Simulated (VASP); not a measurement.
## PIr2: the relaxed cell at several levels of theory

How much does the relaxed cell of PIr2 depend on the functional? The starting structure is a measured crystal structure from the Crystallography Open Database. The first relaxation on each setting starts from this cell expanded by 3 % in volume.

Calculated with VASP 6.6.1; Kohn-Sham DFT with plane waves and PAW; PBEsol, LDA, PBE, PBEsol + D3(BJ), r2SCAN, r2SCAN + rVV10, vdW-DF-cx and AM05.

## (1) Starting point

The structure is cubic, space group Fm-3m (No. 225). The conventional cell has a = 5.535 Å, b = 5.535 Å, c = 5.535 Å, α = 90.00°, β = 90.00°, γ = 90.00°. Nearest to Ir lie 4 P at 2.40 Å. P has 8 Ir at 2.40 Å nearest. Farther neighbours are not listed.

Structure file:

```xyz
3
Lattice="0.0000 2.7675 2.7675 2.7675 0.0000 2.7675 2.7675 2.7675 0.0000" Properties=species:S:1:pos:R:3 pbc="T T T"
Ir    4.1513    4.1513    4.1513
Ir    1.3838    1.3838    1.3838
P     0.0000    0.0000    0.0000
```

## (2) Relaxation with PBEsol

PBEsol restores the gradient expansion of exchange and is tuned for the cells of solids. This run starts from the cell of an earlier relaxation, which isn't shown; the restart sets up the plane waves anew.

Contents of INCAR:

```
SYSTEM = PIr2
PREC = Accurate
ENCUT = 450
EDIFF = 1E-06
NELM = 100
ISMEAR = 1
SIGMA = 0.15
LREAL = .FALSE.
ALGO = Normal
GGA = PS
NBANDS = 17
LASPH = .TRUE.
LORBIT = 11
LWAVE = .FALSE.
LCHARG = .FALSE.
KPAR = 4
IBRION = 2
NSW = 50
ISIF = 3
EDIFFG = -0.006
```

Contents of POSCAR:

```
PIr2
1.0
    0.0000000000      2.7699085544      2.7699085544
    2.7699085544      0.0000000000      2.7699085544
    2.7699085544      2.7699085544      0.0000000000
Ir P
2 1
Direct
    0.7500000000      0.7500000000      0.7500000000
    0.2500000000      0.2500000000      0.2500000000
    0.0000000000      0.0000000000      0.0000000000
```

Contents of KPOINTS:

```
Automatic mesh
0
Gamma
12 12 12
0 0 0
```

PAW data sets: Ir and P (PBE family, release 64).

On the command line:

```sh
> mpirun -np 4 vasp_std
```

Log:

```text
[banner, memory and clock lines left out]
running    4 mpi-ranks, on    1 nodes
 distrk:  each k-point on    1 cores,    4 groups
 distr:  one band on    1 cores,    1 groups

 POSCAR found type information on POSCAR IrP
 POSCAR found :  2 types and       3 ions
|                                                                             |
|               ----> ADVICE to this user running VASP <----                  |
|                                                                             |
|     You enforced a specific xc type in the INCAR file but a different       |
|     [... a line on the potential file left out ...]
|     I HOPE YOU KNOW WHAT YOU ARE DOING!                                     |
|                                                                             |

 LDA part: xc-table for (Slater+PW92), standard interpolation
 POSCAR, INCAR and KPOINTS ok, starting setup
 FFT: planning ... GRIDC
 FFT: planning ... GRID_SOFT
 FFT: planning ... GRID
 WAVECAR not read
 entering main loop
       N       E                     dE             d eps       ncg     rms          rms(c)
DAV:   1     0.169047446554E+03    0.16905E+03   -0.94105E+03  2448   0.112E+03
DAV:   2    -0.184531584426E+02   -0.18750E+03   -0.17874E+03  2458   0.335E+02
DAV:   3    -0.276696749748E+02   -0.92165E+01   -0.90095E+01  3172   0.760E+01
DAV:   4    -0.278643705999E+02   -0.19470E+00   -0.19411E+00  3103   0.112E+01
DAV:   5    -0.278680427252E+02   -0.36721E-02   -0.36700E-02  3391   0.144E+00    0.248E+01
DAV:   6    -0.268347415309E+02    0.10333E+01   -0.31784E+00  3535   0.197E+01    0.937E+00
DAV:   7    -0.267421709672E+02    0.92571E-01   -0.10110E-01  2860   0.259E+00    0.482E+00
DAV:   8    -0.267135916303E+02    0.28579E-01   -0.39105E-02  2806   0.113E+00    0.694E-01
DAV:   9    -0.267129638971E+02    0.62773E-03   -0.33408E-03  3012   0.437E-01    0.396E-01
DAV:  10    -0.267128392006E+02    0.12470E-03   -0.47917E-04  3210   0.241E-01    0.470E-02
DAV:  11    -0.267128246949E+02    0.14506E-04   -0.33176E-05  3087   0.552E-02    0.320E-02
DAV:  12    -0.267128239585E+02    0.73637E-06   -0.38285E-06  3124   0.111E-02
   1 F= -.26712824E+02 E0= -.26712781E+02  d E =-.267128E+02
 curvature:   0.00 expect dE= 0.000E+00 dE for cont linesearch  0.000E+00
 trial: gam= 0.00000 g(F)=  0.783E-49 g(S)=  0.894E-09 ort = 0.000E+00 (trialstep = 0.100E+01)
 search vector abs. value=  0.994E-09
 reached required accuracy - stopping structural energy minimisation
```

The job ended after 8 s (4 MPI ranks of Intel Xeon Platinum 8559C (Emerald Rapids), shared host; peak memory 0.68 GiB; 29 s of CPU time).

The logs omit lines about the potential files and the build; timing stands in the text.

From OUTCAR (step 2):

```text
ion  position               nearest neighbor table
   1  0.750  0.750  0.750-   3 2.40   3 2.40   3 2.40   3 2.40   2 2.77   2 2.77   2 2.77   2 2.77
                             2 2.77   2 2.77
   2  0.250  0.250  0.250-   3 2.40   3 2.40   3 2.40   3 2.40   1 2.77   1 2.77   1 2.77   1 2.77
                             1 2.77   1 2.77
   3  0.000  0.000  0.000-   1 2.40   1 2.40   1 2.40   2 2.40   2 2.40   2 2.40   2 2.40   1 2.40

  LATTYP: Found a face centered cubic cell.
 ALAT       =     5.5398171088

 Subroutine GETGRP returns: Found 48 space group operations
 (whereof 48 operations were pure point group operations)

The static configuration has the point symmetry O_h .

 Found     72 irreducible k-points:

   k-points           NKPTS =     72   k-points in BZ     NKDIM =     72   number of bands    NBANDS=     17

   dimension x,y,z NGX =    28 NGY =   28 NGZ =   28
   dimension x,y,z NGXF=    56 NGYF=   56 NGZF=   56

   ENCUT  =  450.0 eV  33.07 Ry    5.75 a.u.   6.78  6.78  6.78*2*pi/ulx,y,z

   NELECT =      23.0000    total number of electrons

 k-points in reciprocal lattice and weights: Automatic mesh
   0.00000000  0.00000000  0.00000000       0.001
   0.08333333  0.00000000  0.00000000       0.005
   0.16666667  0.00000000  0.00000000       0.005
   0.25000000  0.00000000  0.00000000       0.005
   0.33333333  0.00000000  0.00000000       0.005
   0.41666667  0.00000000  0.00000000       0.005
   0.50000000  0.00000000  0.00000000       0.002
   0.08333333  0.08333333  0.00000000       0.003
   0.16666667  0.08333333  0.00000000       0.014
[...]
-0.33333333  0.50000000  0.16666667       0.007
  -0.25000000  0.50000000  0.25000000       0.003

 average (electrostatic) potential at core
       1 -48.4330       2 -48.4330       3 -80.1553

 E-fermi :   9.7917

 k-point     1 :       0.0000    0.0000    0.0000
  band No.  band energies     occupation
    ...
      5       3.8369      2.00000
      6       3.8369      2.00000
      7       9.2482      2.00000
      8       9.2482      2.00000
      9       9.2482      2.00000
     10      10.2092     -0.00060
     11      11.4040     -0.00000
     12      11.4041     -0.00000
     13      14.2212      0.00000
     14      14.2212      0.00000
    ...

 k-point     2 :       0.0833    0.0000    0.0000
  band No.  band energies     occupation
    ...
      5       3.9150      2.00000
      6       3.9150      2.00000
      7       9.0550      2.00000
      8       9.1279      2.00000
      9       9.1279      2.00000
     10      10.4368     -0.00000
     11      11.0297     -0.00000
     12      11.0297     -0.00000
     13      13.4711      0.00000
     14      14.1206      0.00000
    ...

 k-point     3 :       0.1667    0.0000    0.0000
  band No.  band energies     occupation
    ...
      5       4.1479      2.00000
      6       4.1479      2.00000
      7       8.5559      2.00000
      8       8.7768      2.00000
      9       8.7768      2.00000
     10      10.2243     -0.00035
     11      10.2243     -0.00035
     12      11.0388     -0.00000
     13      11.9533     -0.00000
     14      14.0844      0.00000
    ...

  Total       -0.0001361     -0.0001361     -0.0001361     -0.0000000      0.0000000      0.0000000
  in kB       -0.0051300     -0.0051300     -0.0051300     -0.0000000      0.0000000      0.0000000
  external PRESSURE =      -0.0051300 kB  Pullay stress =       0.0000000 kB

  energy-cutoff  :      450.00
  volume of cell :       42.50
      direct lattice vectors                 reciprocal lattice vectors
     0.000000000  2.769908554  2.769908554    -0.180511374  0.180511374  0.180511374
     2.769908554  0.000000000  2.769908554     0.180511374 -0.180511374  0.180511374
     2.769908554  2.769908554  0.000000000     0.180511374  0.180511374 -0.180511374

 POSITION                                       TOTAL-FORCE (eV/Angst)
 -----------------------------------------------------------------------------------
      4.15486      4.15486      4.15486        -0.000000     -0.000000      0.000000
      1.38495      1.38495      1.38495         0.000000      0.000000      0.000000
      0.00000      0.00000      0.00000         0.000000     -0.000000     -0.000000
 -----------------------------------------------------------------------------------
    total drift:                                0.000000      0.000000     -0.000000

  FREE ENERGIE OF THE ION-ELECTRON SYSTEM (eV)
  ---------------------------------------------------
  free  energy   TOTEN  =       -26.7128239585 eV

  energy  without entropy=      -26.7126947025  energy(sigma->0) =      -26.71278087

 reached required accuracy - stopping structural energy minimisation

 total charge
# of ion       s       p       d       tot
------------------------------------------
    1        0.630   0.701   7.272   8.603
    2        0.630   0.701   7.272   8.603
    3        0.947   1.391   0.000   2.338
--------------------------------------------------
tot          2.207   2.793  14.543  19.543

[... 3 further parts left out ...]
```

CONTCAR:

```
PIr2
   1.00000000000000
     0.0000000000000000    2.7699085544000002    2.7699085544000002
     2.7699085544000002    0.0000000000000000    2.7699085544000002
     2.7699085544000002    2.7699085544000002    0.0000000000000000
  Ir              P
     2     1
Direct
     0.7500000000000000    0.7500000000000000    0.7500000000000000
     0.2500000000000000    0.2500000000000000    0.2500000000000000
     0.0000000000000000    0.0000000000000000    0.0000000000000000
```

This run has no spin polarisation. Its electron count is odd, so without a moment it is a metal by construction. The PAW data sets were made with PBE, which is usual practice but a small mismatch for other functionals. The run keeps the 48 symmetry operations of its start, so it cannot find a distortion of lower symmetry.

With PBEsol the relaxed cell holds 14.168 Å³ an atom, +0.26 % against the measured cell, with a = 5.540 Å. Pressures at 0.985 and 1.015 times this volume, from two more relaxations that aren't shown, give a bulk modulus of 306.9 GPa.

## (3) Relaxation with LDA

LDA, the lowest rung, knows the local density alone. This run starts from the cell of an earlier relaxation, which isn't shown; the restart sets up the plane waves anew.

Changes to INCAR since step 2:

```diff
@@ -9,3 +9,3 @@
 ALGO = Normal
-GGA = PS
+GGA = CA
 NBANDS = 17
```

Contents of POSCAR:

```
PIr2
1.0
    0.0000000000      2.7586380681      2.7586380681
    2.7586380681      0.0000000000      2.7586380681
    2.7586380681      2.7586380681      0.0000000000
Ir P
2 1
Direct
    0.7500000000      0.7500000000      0.7500000000
    0.2500000000      0.2500000000      0.2500000000
    0.0000000000      0.0000000000      0.0000000000
```

KPOINTS is that of step 2.

Potentials, in the order of the species: Ir and P (LDA family, release 64).

On the command line:

```sh
> mpirun -np 4 vasp_std
```

Log:

```text
[banner, memory and clock lines left out]
running    4 mpi-ranks, on    1 nodes
[...]
LDA part: xc-table for (Slater(with rela. corr.)+CA(PZ))
 , standard interpolation
 POSCAR, INCAR and KPOINTS ok, starting setup
[...]
entering main loop
       N       E                     dE             d eps       ncg     rms          rms(c)
DAV:   1     0.176454140462E+03    0.17645E+03   -0.93693E+03  2448   0.112E+03
DAV:   2    -0.191377212072E+02   -0.19559E+03   -0.18591E+03  2452   0.345E+02
DAV:   3    -0.289756834503E+02   -0.98380E+01   -0.96150E+01  3281   0.798E+01
DAV:   4    -0.291679599983E+02   -0.19228E+00   -0.19175E+00  3073   0.113E+01
[...]
DAV:  11    -0.280341518831E+02    0.15336E-04   -0.45529E-05  3162   0.695E-02    0.334E-02
DAV:  12    -0.280341505844E+02    0.12987E-05   -0.30902E-06  3049   0.104E-02    0.580E-03
DAV:  13    -0.280341504146E+02    0.16975E-06   -0.44384E-07  1570   0.531E-03
   1 F= -.28034150E+02 E0= -.28034119E+02  d E =-.280342E+02
[...]
reached required accuracy - stopping structural energy minimisation
```

It took 9.6 s on 4 MPI ranks; peak memory 0.63 GiB; 35 s of CPU time.

From OUTCAR (step 3):

```text
  Total       -0.0157478     -0.0157478     -0.0157478     -0.0000000      0.0000000      0.0000000
  in kB       -0.6009185     -0.6009185     -0.6009185     -0.0000000      0.0000000      0.0000000
  external PRESSURE =      -0.6009185 kB  Pullay stress =       0.0000000 kB

 POSITION                                       TOTAL-FORCE (eV/Angst)
 -----------------------------------------------------------------------------------
      4.13796      4.13796      4.13796         0.000000      0.000000      0.000000
      1.37932      1.37932      1.37932        -0.000000     -0.000000     -0.000000
      0.00000      0.00000      0.00000         0.000000      0.000000      0.000000
 -----------------------------------------------------------------------------------
    total drift:                                0.000000      0.000000     -0.000000

  FREE ENERGIE OF THE ION-ELECTRON SYSTEM (eV)
  ---------------------------------------------------
  free  energy   TOTEN  =       -28.0341504146 eV

  energy  without entropy=      -28.0340570057  energy(sigma->0) =      -28.03411928

[... 2 parts as in an earlier step ...]

[... 2 further parts left out ...]
[key lines of the parts left out:]
E-fermi :  10.0296
```

With LDA the relaxed cell holds 13.996 Å³ an atom, -0.96 % against the measured cell, with a = 5.517 Å. That is -1.22 % from PBEsol. Pressures at 0.985 and 1.015 times this volume, from two more relaxations that aren't shown, give a bulk modulus of 317.0 GPa.

## (4) Relaxation with PBE

PBE, the usual starting point, adds the gradient of the density.

Changes to INCAR since step 3:

```diff
@@ -9,3 +9,3 @@
 ALGO = Normal
-GGA = CA
+GGA = PE
 NBANDS = 17
```

Contents of POSCAR:

```
PIr2
1.0
    0.0000000000      2.7949027722      2.7949027722
    2.7949027722      0.0000000000      2.7949027722
    2.7949027722      2.7949027722      0.0000000000
Ir P
2 1
Direct
    0.7500000000      0.7500000000      0.7500000000
    0.2500000000      0.2500000000      0.2500000000
    0.0000000000      0.0000000000      0.0000000000
```

KPOINTS is that of step 3.

The projector-augmented-wave data sets are Ir and P (PBE family, release 64).

On the command line:

```sh
> mpirun -np 4 vasp_std
```

Log:

```text
[banner, memory and clock lines left out]
running    4 mpi-ranks, on    1 nodes
[...]
LDA part: xc-table for (Slater+PW92), standard interpolation
 POSCAR, INCAR and KPOINTS ok, starting setup
[...]
entering main loop
       N       E                     dE             d eps       ncg     rms          rms(c)
DAV:   1     0.168416239795E+03    0.16842E+03   -0.93813E+03  2448   0.111E+03
DAV:   2    -0.160796112853E+02   -0.18450E+03   -0.17593E+03  2460   0.332E+02
DAV:   3    -0.251385226979E+02   -0.90589E+01   -0.88609E+01  3230   0.745E+01
DAV:   4    -0.253276623328E+02   -0.18914E+00   -0.18802E+00  3012   0.110E+01
[...]
DAV:  10    -0.242905443604E+02    0.42704E-04   -0.50845E-04  3213   0.224E-01    0.400E-02
DAV:  11    -0.242905321270E+02    0.12233E-04   -0.35573E-05  3197   0.605E-02    0.263E-02
DAV:  12    -0.242905322631E+02   -0.13607E-06   -0.36931E-06  3073   0.116E-02
   1 F= -.24290532E+02 E0= -.24290435E+02  d E =-.242905E+02
[...]
reached required accuracy - stopping structural energy minimisation
```

Run time: 8 s. Hardware: 4 MPI ranks; peak memory 0.7 GiB.

From OUTCAR (step 4):

```text
  Total        0.0005590      0.0005590      0.0005590      0.0000000     -0.0000000     -0.0000000
  in kB        0.0205114      0.0205114      0.0205114      0.0000000     -0.0000000     -0.0000000
  external PRESSURE =       0.0205114 kB  Pullay stress =       0.0000000 kB

 POSITION                                       TOTAL-FORCE (eV/Angst)
 -----------------------------------------------------------------------------------
      4.19235      4.19235      4.19235        -0.000000     -0.000000     -0.000000
      1.39745      1.39745      1.39745         0.000000      0.000000      0.000000
      0.00000      0.00000      0.00000         0.000000      0.000000      0.000000
 -----------------------------------------------------------------------------------
    total drift:                                0.000000      0.000000     -0.000000

  FREE ENERGIE OF THE ION-ELECTRON SYSTEM (eV)
  ---------------------------------------------------
  free  energy   TOTEN  =       -24.2905322631 eV

  energy  without entropy=      -24.2902404976  energy(sigma->0) =      -24.29043501

[... 2 parts as in an earlier step ...]

[... 2 further parts left out ...]
[key lines of the parts left out:]
E-fermi :   9.5308
```

With PBE the relaxed cell holds 14.555 Å³ an atom, +3.00 % against the measured cell, where it started, since the stress there already met the criterion, with a = 5.590 Å. That is +2.73 % from PBEsol. Pressures at 0.985 and 1.015 times this volume, from two more relaxations that aren't shown, give a bulk modulus of 278.7 GPa.

## (5) Relaxation with PBEsol + D3(BJ)

D3 with Becke-Johnson damping keeps a finite attraction at short range. This run starts from the cell of an earlier relaxation, which isn't shown; the restart sets up the plane waves anew.

Changes to INCAR since step 4:

```diff
@@ -9,3 +9,4 @@
 ALGO = Normal
-GGA = PE
+GGA = PS
+IVDW = 12
 NBANDS = 17
```

Contents of POSCAR:

```
PIr2
1.0
    0.0000000000      2.7494177796      2.7494177796
    2.7494177796      0.0000000000      2.7494177796
    2.7494177796      2.7494177796      0.0000000000
Ir P
2 1
Direct
    0.7500000000      0.7500000000      0.7500000000
    0.2500000000      0.2500000000      0.2500000000
    0.0000000000      0.0000000000      0.0000000000
```

KPOINTS is that of step 4.

On the command line:

```sh
> mpirun -np 4 vasp_std
```

Log:

```text
[banner, memory and clock lines left out]
running    4 mpi-ranks, on    1 nodes
[...]
[... a notice as in an earlier step ...]

 LDA part: xc-table for (Slater+PW92), standard interpolation
 POSCAR, INCAR and KPOINTS ok, starting setup
[...]
entering main loop
       N       E                     dE             d eps       ncg     rms          rms(c)
DAV:   1     0.174495683777E+03    0.17450E+03   -0.95277E+03  2448   0.112E+03
DAV:   2    -0.181944566136E+02   -0.19269E+03   -0.18349E+03  2456   0.338E+02
DAV:   3    -0.276880483894E+02   -0.94936E+01   -0.93348E+01  3321   0.777E+01
DAV:   4    -0.278549036116E+02   -0.16686E+00   -0.16640E+00  3022   0.106E+01
[...]
DAV:  10    -0.266918460818E+02    0.12243E-03   -0.41838E-04  3202   0.226E-01    0.632E-02
DAV:  11    -0.266918284798E+02    0.17602E-04   -0.36371E-05  3088   0.533E-02    0.309E-02
DAV:  12    -0.266918279611E+02    0.51874E-06   -0.39170E-06  3087   0.116E-02
   1 F= -.28536411E+02 E0= -.28536388E+02  d E =-.285364E+02
[...]
reached required accuracy - stopping structural energy minimisation
```

Run time: 7.8 s. Hardware: 4 MPI ranks; peak memory 0.74 GiB; 28 s of CPU time.

OUTCAR, selected parts (step 5):

```text
 Edisp (eV)   -1.84458

  Total       0.00880     0.00880     0.00880     0.00000    -0.00000     0.00000
  in kB       0.33920     0.33920     0.33920     0.00000    -0.00000     0.00000
  external pressure =        0.34 kB  Pullay stress =        0.00 kB

 POSITION                                       TOTAL-FORCE (eV/Angst)
 -----------------------------------------------------------------------------------
      4.12413      4.12413      4.12413        -0.000000     -0.000000     -0.000000
      1.37471      1.37471      1.37471         0.000000      0.000000      0.000000
      0.00000      0.00000      0.00000        -0.000000      0.000000     -0.000000
 -----------------------------------------------------------------------------------
    total drift:                                0.000000      0.000000     -0.000000

  FREE ENERGIE OF THE ION-ELECTRON SYSTEM (eV)
  ---------------------------------------------------
  free  energy   TOTEN  =       -28.5364105994 eV

  energy  without entropy=      -28.5363425658  energy(sigma->0) =      -28.53638792

[... 2 parts as in an earlier step ...]

[... 2 further parts left out ...]
[key lines of the parts left out:]
E-fermi :  10.1443
```

With PBEsol + D3(BJ) the relaxed cell holds 13.856 Å³ an atom, -1.95 % against the measured cell, with a = 5.499 Å. That is -2.20 % from PBEsol. Pressures at 0.985 and 1.015 times this volume, from two more relaxations that aren't shown, give a bulk modulus of 327.8 GPa.

(Part 1 of 2 ends here.)

[Lines on the potential files, build, host, timing and source positions are cut from VASP's logs without a mark.]

[Logs are printed without paths, hosts, clocks, repeated set-up lines and the standing remarks that a program may print on its own settings, such as how far it seeks lower states.]

[Hosts, paths, dates, database ids (printed as entryN), source tags and the programs' standing remarks are cut or masked in the printed files.]
